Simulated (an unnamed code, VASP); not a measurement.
# Cross-check of Cu2O (Cuprite) between VASP and the unnamed code, part 3 of 3

One calculation is typed for both programs; each brings its own data sets. How far apart do they land? The cell is taken from a series of runs on this material, whose earlier steps may have relaxed, scaled, displaced or heated it; both programs get it as it stands.

VASP 6.6.1 and the unnamed code.

So far: Set-up; VASP: zone-centre phonons, PBEsol.

## (3) the unnamed code: zone-centre phonons, PBEsol

Level of this step: the unnamed code beside VASP: Kohn-Sham DFT, plane waves, PBEsol (unnamed code).

The unnamed code runs on its PAW soft_1 files.

The same cell, functional and mesh now go to the unnamed code, which takes its cutoff from its data sets.

The input, input.yaml:

```yaml
crystal:
  lattice:
    - [4.1937459251, 0.0, 0.0]
    - [0.0, 4.1937459251, 0.0]
    - [0.0, 0.0, 4.1937459251]
  atoms:
    - { symbol: O, position: [0.0, 0.0, 0.0] }
    - { symbol: O, position: [0.5, 0.5, 0.5] }
    - { symbol: Cu, position: [0.25, 0.25, 0.25] }
    - { symbol: Cu, position: [0.25, 0.75, 0.75] }
    - { symbol: Cu, position: [0.75, 0.75, 0.25] }
    - { symbol: Cu, position: [0.75, 0.25, 0.75] }
kpoints:
  mp_grid: { grid: [8, 8, 8] }
hamiltonian:
  xc: pbesol
  pseudopotentials: { kind: paw, paw: { folder: soft_1 }, xc_functional: pbe }
scf:
  occupations: { method: fixed }
output:
  eigenvalues: true
phonons:
  method: dfpt
  dielectric: true
  rigid_motions: translations
```

Run with:

```sh
dft run input.yaml --threads 4 --pin off --max-ram 16384MiB --backend cpu --events-out ev --progress --plain --runs-dir out
```

Numbers of over 12 decimals in the logs are rounded to 6 here.

What it wrote:

```text
Engine: dft, aarch64-unknown-linux-gnu
Pseudopotentials: kind: paw
Pseudopotential: O, paw, valence charge 6, recommended cutoff 420 eV (normal), soft_1/O.paw
Pseudopotential: Cu, paw, valence charge 19, recommended cutoff 420 eV (normal), soft_1/Cu.paw
Functional definition: PBEsol
  exchange = pbesol_x
  correlation = pbesol_c
Crystal: 6 atoms, lattice volume = 73.758 Å³
Basis set: ecut = 420 eV, 1419 PW (Γ), exchange–correlation on 60×60×60 points (8 copies of the dense FFT grid, shifted against one another)
Bands: 53, of which v1, the nominal top of the filled ones, is band 44 counted from 1 (43 counted from 0)
Symmetry: 48 space group operations
k-points: 150 of 512 (irreducible under 2 space group operations, time reversal used)
Non-local potential: O, projectors of the file, l = 0: 2, l = 1: 2, l = 2: 1
Non-local potential: Cu, projectors of the file, l = 0: 3, l = 1: 2, l = 2: 3, l = 3: 1
PAW form: soft (Blöchl's): semilocal exchange-correlation on the pseudo side does not see the compensation charge
PAW frozen core: O, regenerated for the run's functional, and the local potential with it (the file was generated under x = pbe(κ = 0.804, μ = 0.219515), c = pbe(β = 0.066725))
PAW frozen core: Cu, regenerated for the run's functional, and the local potential with it (the file was generated under x = pbe(κ = 0.804, μ = 0.219515), c = pbe(β = 0.066725))
PAW one-centre angular grid: O, 110 points (default); XC on 64 Gauss nodes
PAW one-centre angular grid: Cu, 590 points (default); XC on 64 Gauss nodes
Initial density: superposition of atomic densities (chi_scale 0.1, normalization cell, long waves kept (reshape's long-wave potential 0.00 eV rms))
Initial wavefunctions: pseudopotential atomic-orbital guess
Functional: x = pbesol(κ = 0.804, μ = 0.123457), c = pbesol(β = 0.046)
SCF iter   1: F=—  HF=-27474.226843 eV  |F-HF|=—  |Δ(HF+E_count)|=         —  Δρ=8.90e-2  dr2=3.01e0  ethr=3.10e-3  ⟨swp⟩=4.0  Hψ=21489  notcnv=0  defer=758
preconditioner: auto → Resta (q_TF=auto, 2.810 Å⁻¹)  ε∞=11.3  [insulator: Δε(μ)=0.378 eV  Ē_g=10.064 eV  n_scr=26 (ndim 8)  ℏωp=32.4 eV  f_vac=0.001  ε∞_Penn≈11.3]
SCF iter   2: F=—  HF=-27473.996468 eV  |F-HF|=—  |Δ(HF+E_count)|=   2.30e-1  Δρ=2.54e-2  dr2=1.56e-1  ethr=3.10e-3  ⟨swp⟩=2.0  Hψ=13562  notcnv=0  defer=823
SCF iter   3: F=—  HF=-27474.056112 eV  |F-HF|=—  |Δ(HF+E_count)|=   5.96e-2  Δρ=4.09e-2  dr2=6.64e-1  ethr=1.77e-4  ⟨swp⟩=2.3  Hψ=14526  notcnv=0  defer=970
SCF iter   4: F=—  HF=-27473.973958 eV  |F-HF|=—  |Δ(HF+E_count)|=   8.22e-2  Δρ=9.03e-3  dr2=3.26e-2  ethr=1.77e-4  ⟨swp⟩=2.2  Hψ=15483  notcnv=0  defer=1000
SCF iter   5: F=—  HF=-27473.958041 eV  |F-HF|=—  |Δ(HF+E_count)|=   1.59e-2  Δρ=2.63e-3  dr2=2.66e-3  ethr=3.71e-5  ⟨swp⟩=2.2  Hψ=12471  notcnv=0  defer=1031
SCF iter   6: F=—  HF=-27473.961268 eV  |F-HF|=—  |Δ(HF+E_count)|=   3.23e-3  Δρ=9.64e-4  dr2=5.91e-4  ethr=3.02e-6  ⟨swp⟩=2.0  Hψ=11799  notcnv=0  defer=1030
SCF iter   7: F=—  HF=-27473.961284 eV  |F-HF|=—  |Δ(HF+E_count)|=   1.57e-5  Δρ=2.55e-4  dr2=3.41e-5  ethr=6.72e-7  ⟨swp⟩=2.9  Hψ=11782  notcnv=0  defer=607
SCF iter   8: F=—  HF=-27473.961298 eV  |F-HF|=—  |Δ(HF+E_count)|=   1.35e-5  Δρ=9.33e-5  dr2=3.83e-6  ethr=3.88e-8  ⟨swp⟩=2.1  Hψ=11267  notcnv=0  defer=448
SCF iter   9: F=—  HF=-27473.961299 eV  |F-HF|=—  |Δ(HF+E_count)|=   1.63e-6  Δρ=9.36e-6  dr2=5.10e-8  ethr=4.35e-9  ⟨swp⟩=2.0  Hψ=8644  notcnv=0  defer=448
SCF iter  10: F=—  HF=-27473.961299 eV  |F-HF|=—  |Δ(HF+E_count)|=   1.78e-8  Δρ=3.38e-6  dr2=8.58e-9  ethr=5.79e-11  ⟨swp⟩=2.1  Hψ=9426  notcnv=0  defer=448
SCF iter  11: F=—  HF=-27473.961299 eV  |F-HF|=—  |Δ(HF+E_count)|=  3.17e-10  Δρ=5.18e-7  dr2=1.54e-10  ethr=9.75e-12  ⟨swp⟩=2.0  Hψ=11453  notcnv=0  defer=448
SCF iter  12: F=-27473.961299 eV  HF=-27473.961299 eV  |F-HF|=3.64e-12  |Δ(HF+E_count)|=  4.00e-11  Δρ=1.63e-7  dr2=1.08e-11  ethr=1.00e-12  ⟨swp⟩=10.9  Hψ=39010  notcnv=0
SCF 1 converged in 12 iterations: F = -27473.961299 eV  dr2 = 1.08e-11
  greatest PAW one-centre occupation: 1.000 electrons in one spin orbital (limit 2), on the Cu atom at site 4 (counted from 0), in its partial waves of l = 0
DFPT response loops at Γ: preconditioner auto → Resta (q_TF=auto, 2.810 Å⁻¹)  ε∞=9.9 (no band partly filled); β = 1.00, the filter's whole step (`scf.mixing.beta` (0.50) is not read by the response loops at its default; to damp them type it under 1.00, their step now; it binds the ground state too); Broyden in place of MSR1
── the response to a field inside a basis, on 12×12×12 k-points: an SCF that follows is theirs, and a resumed run solves both again ──
Bands: 45, of which v1, the nominal top of the filled ones, is band 44 counted from 1 (43 counted from 0)
k-points: 56
Initial density: handed on by an earlier stage of this run
Initial wavefunctions: pseudopotential atomic-orbital guess (no wavefunctions were taken with the density)
Eigensolver: Dense (56 Hₖ)
SCF iter   1: F=—  HF=-27473.879246 eV  |F-HF|=—  |Δ(HF+E_count)|=         —  Δρ=3.95e-4  dr2=3.51e-5  ethr=1.00e-1
preconditioner: auto → Resta (q_TF=auto, 2.810 Å⁻¹)  ε∞=27.8  [insulator: Δε(μ)=0.625 eV  Ē_g=6.255 eV  n_scr=26 (ndim 8)  ℏωp=32.4 eV  f_vac=0.013  ε∞_Penn≈27.8]
SCF iter   2: F=—  HF=-27473.879289 eV  |F-HF|=—  |Δ(HF+E_count)|=   4.26e-5  Δρ=8.53e-4  dr2=2.75e-4  ethr=3.98e-8
SCF iter   3: F=—  HF=-27473.879296 eV  |F-HF|=—  |Δ(HF+E_count)|=   7.32e-6  Δρ=3.14e-4  dr2=3.43e-5  ethr=3.98e-8
SCF iter   4: F=—  HF=-27473.879256 eV  |F-HF|=—  |Δ(HF+E_count)|=   4.04e-5  Δρ=6.79e-5  dr2=8.76e-7  ethr=3.90e-8
SCF iter   5: F=—  HF=-27473.879260 eV  |F-HF|=—  |Δ(HF+E_count)|=   4.30e-6  Δρ=3.11e-5  dr2=3.68e-7  ethr=9.95e-10
SCF iter   6: F=-27473.879260 eV  HF=-27473.879260 eV  |F-HF|=8.43e-9  |Δ(HF+E_count)|=   2.45e-7  Δρ=1.04e-5  dr2=5.93e-8  ethr=4.18e-10
SCF 1 converged in 6 iterations: F = -27473.879260 eV  dr2 = 5.93e-8
  greatest PAW one-centre occupation: 1.000 electrons in one spin orbital (limit 2), on the Cu atom at site 5 (counted from 0), in its partial waves of l = 0
DFPT response loops at Γ: preconditioner auto → Resta (q_TF=auto, 2.810 Å⁻¹)  ε∞=9.8 (no band partly filled); β = 1.00, the filter's whole step (`scf.mixing.beta` (0.50) is not read by the response loops at its default; to damp them type it under 1.00, their step now; it binds the ground state too); Broyden in place of MSR1
WARN: field response: ε∞ stands inside a basis, on 12×12×12 points; the force constants stand on the 8×8×8 k-mesh, whose period is 8.76 times the interband length at k = (0.0000, 0.0000, 0.0000), direct gap 0.607 eV, under 14: take them and everything formed from them as unconverged, and compare with a denser kpoints.mp_grid
SCF converged after 12 iterations
Free energy (F): -27473.961299 eV
Harris-Foulkes:  -27473.961299 eV  (|F-HF|=3.64e-12)
Internal energy: -27473.961299 eV  (E = F + TS)
E sigma→0 (E₀):  -27473.961299 eV
Fermi energy:    11.386837 eV
--- Per-component energies (eV) ---
  E_band       = -1807.279584
  E_kinetic    = 1379.331539
  E_local      = -21221.281902  (includes V_loc(G=0)·N_el)
  E_nonlocal   = 3692.242546
  E_hartree    = 8967.647973
  E_xc         = -409.992024
  E_vxc        = -529.508875  (∫ρ·V_xc dr)
  E_paw        = -7439.016864  (= ΣΔE_a)
  E_vpaw       = -3063.362776  (= ΣTr[D̂ρ^β])
  E_aug_tail   = 0.004520  (compensation charges beyond the density's cutoff)
  E_ewald      = -12443.792474
  E_core_change = 0.895386  (= ΣΔE_core)
  E_smearing   = -0.000000  (= −TS)
  E_closure    = -0.000000  (closes the sum)
  Σ components = -27473.961299   (vs F -27473.961299, Δ=0.00e0)
--- Band table (eV; the first three rows and the last of 150) ---
  k-point 0: bands = [... 40 lower, 9.7256, 11.3868, 11.3868, 11.3868, 11.9938, 12.3677, 12.3677, 19.5333, ... 5 higher]
  k-point 1: bands = [... 40 lower, 9.7086, 10.6951, 11.3447, 11.3447, 12.1316, 12.6442, 13.1141, 19.1747, ... 5 higher]
  k-point 2: bands = [... 40 lower, 9.7253, 9.8683, 11.2238, 11.2238, 12.5250, 13.3528, 13.9496, 18.3767, ... 5 higher]
  k-point 149: bands = [... 40 lower, 10.3311, 10.7801, 10.7801, 10.7801, 13.6808, 13.6808, 13.6808, 16.3901, ... 5 higher]
--- Phonons (Γ-DFPT): 2 representative perturbations + reference, on 150 of 512 k-points (Σ response iterations 8) ---
  k mesh reduced under 2 symmetry operations, with k and −k counted as one. Each operation leaves every solved perturbation unchanged. A smaller set is not considered because the run solves the response to a homogeneous field
  ASR residual: 1.046e-4 → 0.000e0 eV/Å²; symmetrization residual: 1.255e-6 eV/Å²
  ASR residual per site (eV/Å²): 2.00e-5 2.00e-5 1.05e-4 1.05e-4 1.05e-4 1.05e-4
  Γ frequencies (cm⁻¹): 0.00 0.00 0.00 65.82 65.82 65.82 85.90 85.90 143.68 143.68 143.68 371.07 547.63 547.63 547.63 671.52 671.52 671.52
  ε∞ (high-frequency dielectric tensor):
       10.021468    -0.000000     0.000000
       -0.000000    10.021468     0.000000
        0.000000     0.000000    10.021468
  ε⁰ (static dielectric tensor: ions relaxed, cell fixed):
       11.025986     0.000000     0.000000
        0.000000    11.025986     0.000000
        0.000000     0.000000    11.025986
  ε⁰ − ε∞ (ionic part):
        1.004519     0.000000     0.000000
        0.000000     1.004519     0.000000
        0.000000     0.000000     1.004519
  softest optical mode at Γ: 65.82 cm⁻¹; the repairs (sum rule, projections) moved no ω² at Γ by more than (0.93 cm⁻¹)²
  Born effective charges Z* (e; rows j = field, columns β = displacement):
    site 0:
        -1.68224   -0.00000    0.00000
        -0.00000   -1.68224    0.00000
        -0.00000    0.00000   -1.68224
    site 1:
        -1.68224   -0.00000    0.00000
        -0.00000   -1.68224    0.00000
        -0.00000    0.00000   -1.68224
    site 2:
         0.84112    0.38221    0.38221
         0.38221    0.84112    0.38221
         0.38221    0.38221    0.84112
    site 3:
         0.84112   -0.38221   -0.38221
        -0.38221    0.84112    0.38221
        -0.38221    0.38221    0.84112
    site 4:
         0.84112    0.38221   -0.38221
         0.38221    0.84112   -0.38221
        -0.38221   -0.38221    0.84112
    site 5:
[...]
Z* charge neutrality: 1.289e-3 e pre-enforcement
  solved inside a basis spanned on kpoints, on 12×12×12 k-points transformed towards the longest dipole: ε∞ is read to err by 2.9e-2, Z* by 2.0e-2 e (field_mesh: kpoints solves on kpoints); Z* is corrected for what the basis lacks
  optical modes at Γ without the LO–TO term, one row a degenerate level:
      ω (cm⁻¹)  modes    IR ((D/Å)²/amu)
[...]
optical modes at Γ + LO–TO along q̂ = [1.0000, 0.0000, 0.0000]:
      ω (cm⁻¹)  modes    IR ((D/Å)²/amu)
[...]
optical modes at Γ + LO–TO along q̂ = [0.0000, 1.0000, 0.0000]:
      ω (cm⁻¹)  modes    IR ((D/Å)²/amu)
[...]
optical modes at Γ + LO–TO along q̂ = [0.0000, 0.0000, 1.0000]:
      ω (cm⁻¹)  modes    IR ((D/Å)²/amu)
         65.82      3             0.0000
         85.90      2             0.0000
        143.68      2             0.5806
        146.39      1             0.2571
        371.07      1             0.0000
        547.63      3             0.0000
        671.52      2            18.6462
        691.29      1             9.3563
```

Elapsed: 2.5 min, on 4 threads of Arm Neoverse V1, shared host; peak memory 2.5 GiB.

In the SCF lines HF is the Harris–Foulkes energy and dr2 the Hartree energy of the density residual, in eV; the loop may stop once dr2 is under the threshold and the program's other checks hold. Hψ counts applications of the Hamiltonian.

## (4) Differences

Known differences besides the potentials themselves: fixed occupations in the unnamed code, narrow Gaussian smearing in VASP; VASP's response is taken on the typed mesh, the unnamed code refines its own for the field response alone; the data sets hold 88 valence electrons in the unnamed code (on its PAW soft_1 files) and 56 in VASP; the cutoff is 420 eV in the unnamed code and 600 eV in VASP; the unnamed code makes its cores anew for this functional, VASP keeps those of its PBE data sets. Total energies have different zeros and are not compared.

The two programs side by side:

```
                                     quantity  unnamed  VASP  difference
                                        ε∞ xx   10.02  10.33     -2.99 %
                                        ε∞ yy   10.02  10.33     -2.99 %
                                        ε∞ zz   10.02  10.33     -2.99 %
 Born charge of O1 (mean of the diagonal) (e)   -1.68  -1.73       +0.05
Born charge of Cu3 (mean of the diagonal) (e)    0.84   0.86       -0.02
                   optical mode 1 to 3 (cm⁻¹)    65.8   65.4     +0.57 %
                   optical mode 4 to 5 (cm⁻¹)    85.9   86.2     -0.37 %
                   optical mode 6 to 8 (cm⁻¹)   143.7  142.1     +1.11 %
                        optical mode 9 (cm⁻¹)   371.1  379.5     -2.23 %
                 optical mode 10 to 12 (cm⁻¹)   547.6  557.8     -1.83 %
                 optical mode 13 to 15 (cm⁻¹)   671.5  684.3     -1.87 %
```

Modes are paired by rising frequency, not by their patterns, so a pair may set unlike modes beside each other; they are those without the splitting of longitudinal modes.

## (5) Outcome

```json
{
 "r.m.s. difference of the optical zone-centre modes, each program's sorted by frequency (zone-centre phonons, PBEsol)": "7.7 cm⁻¹",
 "difference in ε∞ xx (zone-centre phonons, PBEsol)": "-3.0 %"
}
```

What this shows: The r.m.s. difference of the optical zone-centre modes, each program's sorted by frequency is 7.7 cm⁻¹ (zone-centre phonons, PBEsol). The data sets hold unlike numbers of valence electrons (88 in the unnamed code and 56 in VASP), so part of the differences may come from the potentials. Among the rows given in per cent, the largest difference of the zone-centre phonons, PBEsol pair is in ε∞ xx, -3.0 %. Such differences can come from data sets, numerical settings and the points named under the comparisons, not from the functional's error against experiment.

[Lines on the potential files, build, host, timing and source positions are cut from VASP's logs without a mark.]

[Logs are printed without paths, hosts, clocks, repeated set-up lines and the standing remarks that a program may print on its own settings, such as how far it seeks lower states.]

[Hosts, paths, dates, database ids (printed as entryN), source tags and the programs' standing remarks are cut or masked in the printed files.]

[VASP runs that did not converge can be left out without a line of their own.]
